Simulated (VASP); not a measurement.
# MgZn2As2O8 (P1) in VASP: single point with PBEsol

Aim: the single point of MgZn2As2O8 with PBEsol.

All numbers are computed with VASP 6.6.1; they aren't measurements. Logs are shortened: lines on timing, memory, paths and dates and some standing lists are left out, and cuts for length are marked.

## 1. The cell of the first run

The typed cell holds 26 atoms: a = 5.353 Å, b = 8.585 Å, c = 9.030 Å, α = 90.00°, β = 119.76°, γ = 90.00°.

## 2. Single point, PBEsol

Contents of INCAR:

```
PREC = Accurate
ENCUT = 620
EDIFF = 1E-6
ISMEAR = -1
SIGMA = 0.05
LREAL = Auto
LASPH = True
NELM = 120
ALGO = Normal
ISIF = 2
LWAVE = False
LCHARG = False
GGA = PS
NBANDS = 131
GGA_COMPAT = False
```

Contents of KPOINTS:

```
Automatic mesh
0
Gamma
  2 1 2
```

Contents of POSCAR:

```
MgZn2As2O8
1.0
    5.3526670000      0.0000000000      0.0000000000
    0.0000000000      8.5850710000      0.0000000000
   -4.4827380000      0.0000000000      7.8385040000
Mg Zn As O
2 4 4 16
Direct
   -0.0006072096      0.0060919706     -0.0020412058
    0.0153569353      0.4899202348      0.4971739505
    0.0777624920      0.3593796720      0.1454103997
    0.9648358313      0.6291386524      0.8912287345
    0.9943516354      0.8509073483      0.3949222964
    0.0509028936      0.1296320089      0.6347384654
    0.3344045471      0.6939721291      0.2899915596
    0.6829729727      0.2991239094      0.7152385200
    0.6569696009      0.1912273061      0.2018497407
    0.3450758961      0.7915717878      0.8164823288
    0.2548747725      0.6352422711      0.4420869084
    0.7709619303      0.3859490504      0.5812078427
    0.6403446919      0.1112862083      0.0303501791
    0.2228433949      0.8404123856      0.9481273467
    0.2329884504      0.5627676230      0.1259296417
    0.8326671607      0.4183308443      0.8958342051
    0.8278090678      0.0656255493      0.3778909853
    0.1909998366      0.9193168001      0.6524714410
    0.1598104271      0.8734697710      0.2419084050
    0.8464859970      0.1268714027      0.7635640678
    0.8016264692      0.3780166757      0.2257190913
    0.1891976656      0.6176070064      0.7508830767
    0.7019853175      0.7078217524      0.3998211904
    0.3126741467      0.2926591987      0.6077180033
    0.3083232494      0.2002662529      0.1416214114
    0.7042678740      0.7973026665      0.8938312719
```

Potentials or basis: VASP PAW PBE potentials, release 64 (Mg_sv, Zn, As_d, O).

On the command line:

```console
> cat potpaw_PBE.64/Mg_sv/POTCAR potpaw_PBE.64/Zn/POTCAR potpaw_PBE.64/As_d/POTCAR potpaw_PBE.64/O/POTCAR > POTCAR
> mpirun -np 1 vasp_std > vasp.out
```

OUTCAR:

```text
PREC = Accurate
   ENCUT = 620
   EDIFF = 1E-6
   ISMEAR = -1
   LREAL = Auto
   LASPH = True
   NELM = 120
   ISIF = 2
   GGA = PS

 ion  position               nearest neighbor table
   1  0.999  0.006  0.998-  14 2.05  20 2.12
   2  0.015  0.490  0.497-  12 2.02  11 2.02
   3  0.078  0.359  0.145-  25 1.85  21 1.95  15 1.98  16 2.03   9 2.93
   4  0.965  0.629  0.891-  16 1.95  15 1.96  26 2.02  22 2.14  14 2.18  10 2.81
   5  0.994  0.851  0.395-  19 1.99  23 2.01  17 2.02  18 2.10  11 2.23   7 2.78
   6  0.051  0.130  0.635-  18 1.93  20 1.95  24 2.08  17 2.09   8 2.82
   7  0.334  0.694  0.290-  11 1.70  23 1.71  15 1.72  19 1.74   5 2.78
   8  0.683  0.299  0.715-  20 1.66  12 1.68  24 1.72  16 1.75   6 2.82
   9  0.657  0.191  0.202-  13 1.66  25 1.67  21 1.75  17 1.76   3 2.93
  10  0.345  0.792  0.816-  22 1.67  14 1.67  26 1.69  18 1.69   4 2.81
  11  0.255  0.635  0.442-   7 1.70   2 2.02   5 2.23
  12  0.771  0.386  0.581-   8 1.68   2 2.02
  13  0.640  0.111  0.030-   9 1.66
  14  0.223  0.840  0.948-  10 1.67   1 2.05   4 2.18
  15  0.233  0.563  0.126-   7 1.72   4 1.96   3 1.98
  16  0.833  0.418  0.896-   8 1.75   4 1.95   3 2.03
  17  0.828  0.066  0.378-   9 1.76   5 2.02   6 2.09
  18  0.191  0.919  0.652-  10 1.69   6 1.93   5 2.10
  19  0.160  0.873  0.242-   7 1.74   5 1.99
  20  0.846  0.127  0.764-   8 1.66   6 1.95   1 2.12
  21  0.802  0.378  0.226-   9 1.75   3 1.95
  22  0.189  0.618  0.751-  10 1.67   4 2.14
  23  0.702  0.708  0.400-   7 1.71   5 2.01
  24  0.313  0.293  0.608-   8 1.72   6 2.08
  25  0.308  0.200  0.142-   9 1.67   3 1.85
  26  0.704  0.797  0.894-  10 1.69   4 2.02

  LATTYP: Found a simple monoclinic cell.
 ALAT       =     5.3526670000
 B/A-ratio  =     1.6038866232
 C/A-ratio  =     1.4734018166
 COS(beta)  =    -0.1103042845

  Lattice vectors:

 A1 = (   5.3526670000,   0.0000000000,   0.0000000000)
 A2 = (   0.0000000000,  -8.5850710000,   0.0000000000)
 A3 = (  -0.8699290000,   0.0000000000,  -7.8385040000)

Analysis of symmetry for initial positions (statically):
=====================================================================
 Subroutine PRICEL returns:
 Original cell was already a primitive cell.

 Routine SETGRP: Setting up the symmetry group for a
 simple monoclinic supercell.

 Subroutine GETGRP returns: Found  1 space group operations
 (whereof  1 operations were pure point group operations)
 out of a pool of  4 trial point group operations.

The static configuration has the point symmetry C_1 .

Analysis of symmetry for dynamics (positions and initial velocities):
=====================================================================
 Subroutine PRICEL returns:
 Original cell was already a primitive cell.

 Routine SETGRP: Setting up the symmetry group for a
 simple monoclinic supercell.

 Subroutine GETGRP returns: Found  1 space group operations
 (whereof  1 operations were pure point group operations)
 out of a pool of  4 trial point group operations.

The dynamic configuration has the point symmetry C_1 .

 Subroutine INISYM returns: Found  1 space group operations
 (whereof  1 operations are pure point group operations),
 and found     1 'primitive' translations

----------------------------------------------------------------------------------------

                                     Primitive cell

  volume of cell :     360.2030

  direct lattice vectors                    reciprocal lattice vectors
     5.352667000  0.000000000  0.000000000     0.186822756  0.000000000  0.106841493
     0.000000000  8.585071000  0.000000000     0.000000000  0.116481273  0.000000000
    -4.482738000  0.000000000  7.838504000     0.000000000  0.000000000  0.127575364

  length of vectors
     5.352667000  8.585071000  9.029788754     0.215215814  0.116481273  0.127575364

  position of ions in fractional coordinates (direct lattice)
     0.999392790  0.006091971  0.997958794
     0.015356935  0.489920235  0.497173950
     0.077762492  0.359379672  0.145410400
     0.964835831  0.629138652  0.891228734
     0.994351635  0.850907348  0.394922296
     0.050902894  0.129632009  0.634738465
[... 18 lines left out ...]
     0.308323249  0.200266253  0.141621411
     0.704267874  0.797302667  0.893831272

  ion indices of the primitive-cell ions
   primitive index   ion index
                 1           1
                 2           2
                 3           3
                 4           4
                 5           5
                 6           6
[... 18 lines left out ...]
                25          25
                26          26

----------------------------------------------------------------------------------------

 KPOINTS: Automatic mesh

Automatic generation of k-mesh.
 Grid dimensions read from file:
 generate k-points for:    2    1    2

 Generating k-lattice:

  Cartesian coordinates                     Fractional coordinates (reciprocal lattice)
     0.093411378  0.000000000  0.053420746     0.500000000  0.000000000  0.000000000
     0.000000000  0.116481273  0.000000000     0.000000000  1.000000000  0.000000000
     0.000000000  0.000000000  0.063787682     0.000000000  0.000000000  0.500000000

  Length of vectors
     0.107607907  0.116481273  0.063787682

  Shift w.r.t. Gamma in fractional coordinates (k-lattice)
     0.000000000  0.000000000  0.000000000

 Subroutine IBZKPT returns following result:
 ===========================================

 Found      4 irreducible k-points:

 Following reciprocal coordinates:
            Coordinates               Weight
  0.000000  0.000000  0.000000      1.000000
  0.500000  0.000000  0.000000      1.000000
  0.000000  0.000000  0.500000      1.000000
  0.500000  0.000000  0.500000      1.000000
   k-points           NKPTS =      4   k-points in BZ     NKDIM =      4   number of bands    NBANDS=    131
   number of dos      NEDOS =    301   number of ions     NIONS =     26
   total plane-waves  NPLWV = 268800
   dimension x,y,z NGX =    48 NGY =   70 NGZ =   80
   dimension x,y,z NGXF=    96 NGYF=  140 NGZF=  160
   ions per type =               2   4   4  16
   NGX,Y,Z   is equivalent  to a cutoff of  14.91, 13.56, 14.73 a.u.
   NGXF,Y,Z  is equivalent  to a cutoff of  29.82, 27.11, 29.46 a.u.
 SYSTEM =  unknown system
   PREC   = accura    normal or accurate (medium, high low for compatibility)
   ISTART =      0    job   : 0-new  1-cont  2-samecut
   ICHARG =      2    charge: 1-file 2-atom 10-const
   ISPIN  =      1    spin polarized calculation?
   LNONCOLLINEAR =      F non collinear calculations
   LSORBIT =      F    spin-orbit coupling
   LASPH  =      T    aspherical Exc in radial PAW
   ENCUT  =  620.0 eV  45.57 Ry    6.75 a.u.  10.87 17.43 18.33*2*pi/ulx,y,z
   NELM   =    120;   NELMIN=  2; NELMDL= -5     # of ELM steps
   EDIFF  = 0.1E-05   stopping-criterion for ELM
   LREAL  =      T    real-space projection
   EDIFFG = 0.1E-04   stopping-criterion for IOM
   NSW    =      0    number of steps for IOM
   IBRION =     -1    ionic relax: 0-MD 1-quasi-New 2-CG
   NFREE  =      0    steps in history (QN), initial steepest desc. (CG)
   ISIF   =      2    stress and relaxation
   ISYM   =      2    0-nonsym 1-usesym 2-fastsym
   POTIM  = 0.5000    time-step for ionic-motion
   TEBEG  =    0.0;   TEEND  =   0.0 temperature during run
   PSTRESS=    0.0 pullay stress
   NELECT =     224.0000    total number of electrons
   NUPDOWN=      -1.0000    fix difference up-down
   EMIN   =  10.00;   EMAX   =-10.00  energy-range for DOS
   EFERMI =   0.00;   METHOD = LEGACY
   ISMEAR =    -1;   SIGMA  =   0.05  broadening in eV -4-tet -1-fermi 0-gaus
   EFERMI_NEDOS =   21; number of points for ismear=-14 and -15
   IALGO  =     38    algorithm
   IMIX   =      4    mixing-type and parameters
     AMIX     =   0.40;   BMIX     =  1.00
     AMIX_MAG =   1.60;   BMIX_MAG =  1.00
  volume/ion in A,a.u.               =      13.85        93.49
  Fermi-wavevector in a.u.,A,eV,Ry     =   1.397360  2.640628 26.566951  1.952616
  Thomas-Fermi vector in A             =   2.520624
   LORBIT       =      0    0 simple, 1 ext, 2 COOP (PROOUT), +10 PAW based schemes
   GGA     = PS    functional components
   LHFCALC =     F    Hartree Fock is set to
   AEXX    =    0.0000 exact exchange contribution
   IVDW    =     0    specifies the selected vdW correction
   LEPSILON=     F    determine dielectric tensor
   LRPA    =     F    only Hartree local field effects (RPA)
 non-spin polarized calculation
  energy-cutoff  :      620.00
  volume of cell :      360.20
 maximum number of plane-waves:     12640
 NGX is ok and might be reduce to    48
   NGX = 21   NGY = 35   NGZ = 37

 number of electron     224.0000010 magnetization

 Free energy of the ion-electron system (eV)
  ---------------------------------------------------
  ext. energy  EPLUGINS =         0.00000000
  ---------------------------------------------------
  free energy    TOTEN  =      -154.33780962 eV

  energy without entropy =     -154.33780962  energy(sigma->0) =     -154.33780962

 E-fermi :   1.0621     XC(G=0):  -9.7296

 val. band max:       -0.2206236979   @ k =   0.5000   0.0000   0.0000
 cond. band min:       2.2221349426   @ k =   0.0000   0.0000   0.0000
 fundamental gap:      2.4427586405
 Fermi energy:         1.0620752171

 k-point     1 :       0.0000    0.0000    0.0000
  band No.  band energies     occupation
      1     -73.0646      2.00000
      2     -72.9176      2.00000
      3     -40.0334      2.00000
      4     -40.0175      2.00000
      5     -40.0074      2.00000
      6     -39.8905      2.00000
[... 116 lines left out ...]
    123       7.2636      0.00000
    124       7.5176      0.00000

 k-point     2 :       0.5000    0.0000    0.0000
  band No.  band energies     occupation
      1     -73.0646      2.00000
      2     -72.9176      2.00000
      3     -40.0334      2.00000
      4     -40.0175      2.00000
      5     -40.0075      2.00000
      6     -39.8906      2.00000
[... 116 lines left out ...]
    123       7.0230      0.00000
    124       7.5132      0.00000

 k-point     3 :       0.0000    0.0000    0.5000
  band No.  band energies     occupation
      1     -73.0646      2.00000
      2     -72.9176      2.00000
      3     -40.0334      2.00000
      4     -40.0175      2.00000
      5     -40.0074      2.00000
      6     -39.8905      2.00000
[... 116 lines left out ...]
    123       7.2549      0.00000
    124       7.4087      0.00000

 k-point     4 :       0.5000    0.0000    0.5000
  band No.  band energies     occupation
      1     -73.0646      2.00000
      2     -72.9176      2.00000
      3     -40.0334      2.00000
      4     -40.0175      2.00000
      5     -40.0075      2.00000
      6     -39.8905      2.00000
[... 116 lines left out ...]
    123       7.1077      0.00000
    124       7.3285      0.00000
 [bands above 124 left out]

------------------------ aborting loop because EDIFF is reached ----------------------------------------

  FORCE on cell =-STRESS in cart. coord.  units (eV):
  Direction    XX          YY          ZZ          XY          YZ          ZX
  --------------------------------------------------------------------------------------
  -------------------------------------------------------------------------------------
  Total       -3.4928534     -3.8988078     -6.7568250     -1.0952264      0.3261537     -0.6223912
  in kB      -15.5361585    -17.3418372    -30.0542539     -4.8715500      1.4507265     -2.7683865
  external PRESSURE =     -20.9774165 kB  Pullay stress =       0.0000000 kB

 VOLUME and BASIS-vectors are now :
 -----------------------------------------------------------------------------
  energy-cutoff  :      620.00
  volume of cell :      360.20
      direct lattice vectors                 reciprocal lattice vectors
     5.352667000  0.000000000  0.000000000     0.186822756  0.000000000  0.106841493
     0.000000000  8.585071000  0.000000000     0.000000000  0.116481273  0.000000000
    -4.482738000  0.000000000  7.838504000     0.000000000  0.000000000  0.127575364

 POSITION                                       TOTAL-FORCE (eV/Angst)
 -----------------------------------------------------------------------------------
      0.87583      0.05230      7.82250        -0.555545     -0.594916      0.291390
     -2.14650      4.20600      3.89710        -0.289564      0.405141      0.483107
     -0.23560      3.08530      1.13980        -0.531829      0.729234     -0.389800
      1.16930      5.40120      6.98590         0.226879      0.551165     -0.694861
      3.55210      7.30510      3.09560        -0.589569      0.095465      0.461014
     -2.57290      1.11290      4.97540         0.850338      0.223674     -0.680457
[... 18 lines left out ...]
      1.01550      1.71930      1.11010        -1.604065     -0.579515     -0.057767
     -0.23710      6.84490      7.00630         0.086397     -0.123071      0.055695
 -----------------------------------------------------------------------------------
    total drift:                                0.009575     -0.008771      0.007938

  FREE ENERGIE OF THE ION-ELECTRON SYSTEM (eV)
  ---------------------------------------------------
  free  energy   TOTEN  =      -154.3378096187 eV

  energy  without entropy=     -154.3378096186  energy(sigma->0) =     -154.33780962
```

Wall time 5.5 min (1 thread of Intel Xeon 6975P-C (Granite Rapids), shared host); peak memory 0.65 GiB.

Results:

```
Free energy            : -154.3378 eV
Pressure               : -2.1 GPa
Largest force          : 3.078 eV/Å
Band gap on the k mesh : 2.44 eV (least direct gap 2.49 eV)
```

Forces on the atoms (eV/Å):
```
Mg  -0.556 -0.595  0.291
Mg  -0.290  0.405  0.483
Zn  -0.532  0.729 -0.390
Zn   0.227  0.551 -0.695
Zn  -0.590  0.095  0.461
Zn   0.850  0.224 -0.680
As   0.809  0.742  1.205
As  -0.959  2.892 -0.438
As   1.013 -0.762  0.428
As   0.402  0.445 -0.186
O   -0.477 -0.252 -0.367
O    0.400 -0.627 -0.527
O    1.873 -0.489 -0.454
O   -0.399  0.537  1.047
O   -0.164  0.426  1.341
O   -0.611 -1.067 -1.116
O   -0.135  1.337 -0.435
O    0.492  0.313 -1.015
O    0.401 -0.475 -0.407
O    0.255 -1.409  0.787
O   -0.057 -0.630  1.274
O   -0.302 -1.123 -0.475
O    0.170 -0.210 -0.681
O   -0.306 -0.356  0.551
O   -1.604 -0.580 -0.058
O    0.086 -0.123  0.056
```

Caveat: the k points lie up to 0.73 Å⁻¹ apart; the PAW data sets were made with another functional, which shifts forces and pressure a little.
